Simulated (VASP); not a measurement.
# K3Hg (P1) in VASP: a series of runs, part 2 of 2

VASP 6.6.1. The steps go on from the part before.

## 3. Single point, PBEsol

INCAR reads:

```
SYSTEM = K3Hg
PREC     = Accurate       ! precision mode
ENCUT    = 520            ! plane-wave cutoff, eV
EDIFF    = 1E-6           ! SCF threshold, eV
ISMEAR   = 1              ! smearing method
SIGMA    = 0.05           ! smearing width, eV
LREAL    = .False.        ! projectors in reciprocal space
LASPH    = .True.         ! aspherical terms in the spheres
NELM     = 80             ! most SCF steps
ALGO     = Normal         ! electronic algorithm
ISIF     = 2              ! what is computed and relaxed
LWAVE    = .False.        ! write WAVECAR
LCHARG   = .False.        ! write CHGCAR
GGA      = PS             ! functional
NBANDS   = 28             ! bands
```

KPOINTS reads:

```
Automatic mesh
0
Gamma
  3 3 3
  0 0 0
```

POSCAR reads:

```
K3Hg
1.0
    0.0225800000      4.5450000000      4.5190100000
    4.6754500000     -0.0764200000      4.6180100000
    4.5472700000      4.5158200000      0.0517600000
K Hg
3 1
Direct
    0.2513300000      0.2478600000      0.2576400000
    0.7566700000      0.7480600000      0.7436800000
    0.5048100000      0.5088400000      0.4930700000
    0.9953738027      0.9991116818      0.0071507922
```

Potentials or basis: VASP PAW PBE potentials, release 64 (K_sv, Hg).

Command:

```console
> cat potpaw_PBE.64/K_sv/POTCAR potpaw_PBE.64/Hg/POTCAR > POTCAR
> mpirun -np 1 vasp_std > vasp.out
```

OUTCAR:

```text
SYSTEM = K3Hg
   PREC = Accurate
   ENCUT = 520
   EDIFF = 1E-6
   ISMEAR = 1
   LREAL = .False.
   LASPH = .True.
   NELM = 80
   ISIF = 2
   GGA = PS

 ion  position               nearest neighbor table
   1  0.251  0.248  0.258-
   2  0.757  0.748  0.744-   4 3.83
   3  0.505  0.509  0.493-
   4  0.995  0.999  0.007-   2 3.83

  LATTYP: Found a triclinic cell.
 ALAT       =     6.4773248639
 B/A-ratio  =     2.4070599086
 C/A-ratio  =     1.0146223271
 COS(alpha) =     0.0034682195
 COS(beta)  =     0.5176797280
 COS(gamma) =     0.8075935629

  Lattice vectors:

 A1 = (  -0.1281800000,   4.5922400000,  -4.5662500000)
 A2 = (   8.9437800000,   9.0788800000,  -8.9817400000)
 A3 = (  -4.6754500000,   0.0764200000,  -4.6180100000)

Analysis of symmetry for initial positions (statically):
=====================================================================
 Subroutine PRICEL returns:
 Original cell was already a primitive cell.

 Routine SETGRP: Setting up the symmetry group for a
 triclinic supercell.

 Subroutine GETGRP returns: Found  1 space group operations
 (whereof  1 operations were pure point group operations)
 out of a pool of  2 trial point group operations.

The static configuration has the point symmetry C_1 .

Analysis of symmetry for dynamics (positions and initial velocities):
=====================================================================
 Subroutine PRICEL returns:
 Original cell was already a primitive cell.

 Routine SETGRP: Setting up the symmetry group for a
 triclinic supercell.

 Subroutine GETGRP returns: Found  1 space group operations
 (whereof  1 operations were pure point group operations)
 out of a pool of  2 trial point group operations.

The dynamic configuration has the point symmetry C_1 .

 Subroutine INISYM returns: Found  1 space group operations
 (whereof  1 operations are pure point group operations),
 and found     1 'primitive' translations

----------------------------------------------------------------------------------------

                                     Primitive cell

  volume of cell :     190.8536

  direct lattice vectors                    reciprocal lattice vectors
     0.022580000  4.545000000  4.519010000    -0.109288278  0.108760542  0.112447431
     4.675450000 -0.076420000  4.618010000     0.105692480 -0.107663642  0.107754734
     4.547270000  4.515820000  0.051760000     0.111783075  0.110158439 -0.111350532

  length of vectors
     6.409289059  6.572038426  6.408820002     0.190832932  0.185400763  0.192429931

  position of ions in fractional coordinates (direct lattice)
     0.251330000  0.247860000  0.257640000
     0.756670000  0.748060000  0.743680000
     0.504810000  0.508840000  0.493070000
     0.995373803  0.999111682  0.007150792

  ion indices of the primitive-cell ions
   primitive index   ion index
                 1           1
                 2           2
                 3           3
                 4           4

----------------------------------------------------------------------------------------

 KPOINTS: Automatic mesh

[... 24 lines left out ...]
  0.000000  0.000000  0.000000      1.000000
  0.333333  0.000000 -0.000000      2.000000
  0.000000  0.333333 -0.000000      2.000000
  0.333333  0.333333 -0.000000      2.000000
 -0.333333  0.333333 -0.000000      2.000000
  0.000000 -0.000000  0.333333      2.000000
  0.333333  0.000000  0.333333      2.000000
 -0.333333 -0.000000  0.333333      2.000000
 -0.000000  0.333333  0.333333      2.000000
  0.333333  0.333333  0.333333      2.000000
 -0.333333  0.333333  0.333333      2.000000
  0.000000 -0.333333  0.333333      2.000000
  0.333333 -0.333333  0.333333      2.000000
 -0.333333 -0.333333  0.333333      2.000000
   k-points           NKPTS =     14   k-points in BZ     NKDIM =     14   number of bands    NBANDS=     28
   number of dos      NEDOS =    301   number of ions     NIONS =      4
   total plane-waves  NPLWV = 115200
   dimension x,y,z NGX =    48 NGY =   50 NGZ =   48
   dimension x,y,z NGXF=    96 NGYF=  100 NGZF=   96
   ions per type =               3   1
   NGX,Y,Z   is equivalent  to a cutoff of  12.45, 12.65, 12.45 a.u.
   NGXF,Y,Z  is equivalent  to a cutoff of  24.90, 25.30, 24.90 a.u.
 SYSTEM =  K3Hg
   PREC   = accura    normal or accurate (medium, high low for compatibility)
   ISTART =      0    job   : 0-new  1-cont  2-samecut
   ICHARG =      2    charge: 1-file 2-atom 10-const
   ISPIN  =      1    spin polarized calculation?
   LNONCOLLINEAR =      F non collinear calculations
   LSORBIT =      F    spin-orbit coupling
   LASPH  =      T    aspherical Exc in radial PAW
   ENCUT  =  520.0 eV  38.22 Ry    6.18 a.u.  11.92 12.22 11.92*2*pi/ulx,y,z
   NELM   =     80;   NELMIN=  2; NELMDL= -5     # of ELM steps
   EDIFF  = 0.1E-05   stopping-criterion for ELM
   LREAL  =      F    real-space projection
   EDIFFG = 0.1E-04   stopping-criterion for IOM
   NSW    =      0    number of steps for IOM
   IBRION =     -1    ionic relax: 0-MD 1-quasi-New 2-CG
   NFREE  =      0    steps in history (QN), initial steepest desc. (CG)
   ISIF   =      2    stress and relaxation
   ISYM   =      2    0-nonsym 1-usesym 2-fastsym
   POTIM  = 0.5000    time-step for ionic-motion
   TEBEG  =    0.0;   TEEND  =   0.0 temperature during run
   PSTRESS=    0.0 pullay stress
   NELECT =      39.0000    total number of electrons
   NUPDOWN=      -1.0000    fix difference up-down
   EMIN   =  10.00;   EMAX   =-10.00  energy-range for DOS
   EFERMI =   0.00;   METHOD = LEGACY
   ISMEAR =     1;   SIGMA  =   0.05  broadening in eV -4-tet -1-fermi 0-gaus
   EFERMI_NEDOS =   21; number of points for ismear=-14 and -15
   IALGO  =     38    algorithm
   IMIX   =      4    mixing-type and parameters
     AMIX     =   0.40;   BMIX     =  1.00
     AMIX_MAG =   1.60;   BMIX_MAG =  1.00
  volume/ion in A,a.u.               =      47.71       321.99
  Fermi-wavevector in a.u.,A,eV,Ry     =   0.964265  1.822196 12.650785  0.929806
  Thomas-Fermi vector in A             =   2.093881
   LORBIT       =      0    0 simple, 1 ext, 2 COOP (PROOUT), +10 PAW based schemes
   GGA     = PS    functional components
   LHFCALC =     F    Hartree Fock is set to
   AEXX    =    0.0000 exact exchange contribution
   IVDW    =     0    specifies the selected vdW correction
   LEPSILON=     F    determine dielectric tensor
   LRPA    =     F    only Hartree local field effects (RPA)
 non-spin polarized calculation
 Methfessel and Paxton  Order N= 1 SIGMA  =   0.05
  energy-cutoff  :      520.00
  volume of cell :      190.85
 maximum number of plane-waves:      5162
   NGX = 23   NGY = 25   NGZ = 23

 number of electron      38.9999999 magnetization

 Free energy of the ion-electron system (eV)
  ---------------------------------------------------
  ext. energy  EPLUGINS =         0.00000000
  ---------------------------------------------------
  free energy    TOTEN  =        -4.25289201 eV

  energy without entropy =       -4.25173256  energy(sigma->0) =       -4.25250553

 E-fermi :   1.1450     XC(G=0):  -7.0475

 val. band max:        0.8753895174   @ k =   0.0000   0.0000   0.0000
 cond. band min:       1.1484144746   @ k =   0.3333   0.0000   0.3333
 fundamental gap:      0.2730249572
 Fermi energy:         1.1449828792

 k-point     1 :       0.0000    0.0000    0.0000
  band No.  band energies     occupation
      1     -31.4283      2.00000
      2     -31.0325      2.00000
      3     -31.0256      2.00000
      4     -15.0034      2.00000
      5     -15.0028      2.00000
      6     -14.9835      2.00000
[... 423 lines left out ...]
     27       4.1527      0.00000
     28       4.7080      0.00000

------------------------ aborting loop because EDIFF is reached ----------------------------------------

  FORCE on cell =-STRESS in cart. coord.  units (eV):
  Direction    XX          YY          ZZ          XY          YZ          ZX
  --------------------------------------------------------------------------------------
  -------------------------------------------------------------------------------------
  Total       -0.0985838     -0.2617704     -0.1759160      0.0217757      0.1583050     -0.0018100
  in kB       -0.8275909     -2.1975103     -1.4767794      0.1828028      1.3289388     -0.0151945
  external PRESSURE =      -1.5006269 kB  Pullay stress =       0.0000000 kB

 VOLUME and BASIS-vectors are now :
 -----------------------------------------------------------------------------
  energy-cutoff  :      520.00
  volume of cell :      190.85
      direct lattice vectors                 reciprocal lattice vectors
     0.022580000  4.545000000  4.519010000    -0.109288278  0.108760542  0.112447431
     4.675450000 -0.076420000  4.618010000     0.105692480 -0.107663642  0.107754734
     4.547270000  4.515820000  0.051760000     0.111783075  0.110158439 -0.111350532

 POSITION                                       TOTAL-FORCE (eV/Angst)
 -----------------------------------------------------------------------------------
      2.33609      2.28681      2.29372        -0.035623      0.007267      0.000295
      6.89632      6.74022      6.91244         0.055331     -0.028074      0.028244
      4.63258      4.48209      4.65659        -0.011558      0.018704     -0.029812
      4.72629      4.47991      9.11238        -0.008150      0.002103      0.001273
 -----------------------------------------------------------------------------------
    total drift:                                0.000065      0.000144      0.000112

  FREE ENERGIE OF THE ION-ELECTRON SYSTEM (eV)
  ---------------------------------------------------
  free  energy   TOTEN  =        -4.2528920067 eV

  energy  without entropy=       -4.2517325630  energy(sigma->0) =       -4.25250553
```

It took 65 s on 1 thread of Intel Xeon 6975P-C, shared host; peak memory 0.35 GiB.

Results:

- Free energy: -4.2529 eV
- Pressure: -0.2 GPa
- Largest force: 0.068 eV/Å
- Band gap on the k mesh: zero (an odd number of electrons rules out a gap without spin polarisation)

Forces on the atoms (eV/Å):
```
K   -0.036  0.007  0.000
K    0.055 -0.028  0.028
K   -0.012  0.019 -0.030
Hg  -0.008  0.002  0.001
```

Stress tensor (GPa, compression positive):
```
-0.08  0.02  0.00
 0.02 -0.22  0.13
 0.00  0.13 -0.15
```

Caveat: the k points lie up to 0.40 Å⁻¹ apart, too coarse for converged energies and pressures of a metal; the PAW data sets were made with another functional, which shifts forces and pressure a little; spin-orbit coupling is left out, which moves the levels of the heavy elements.
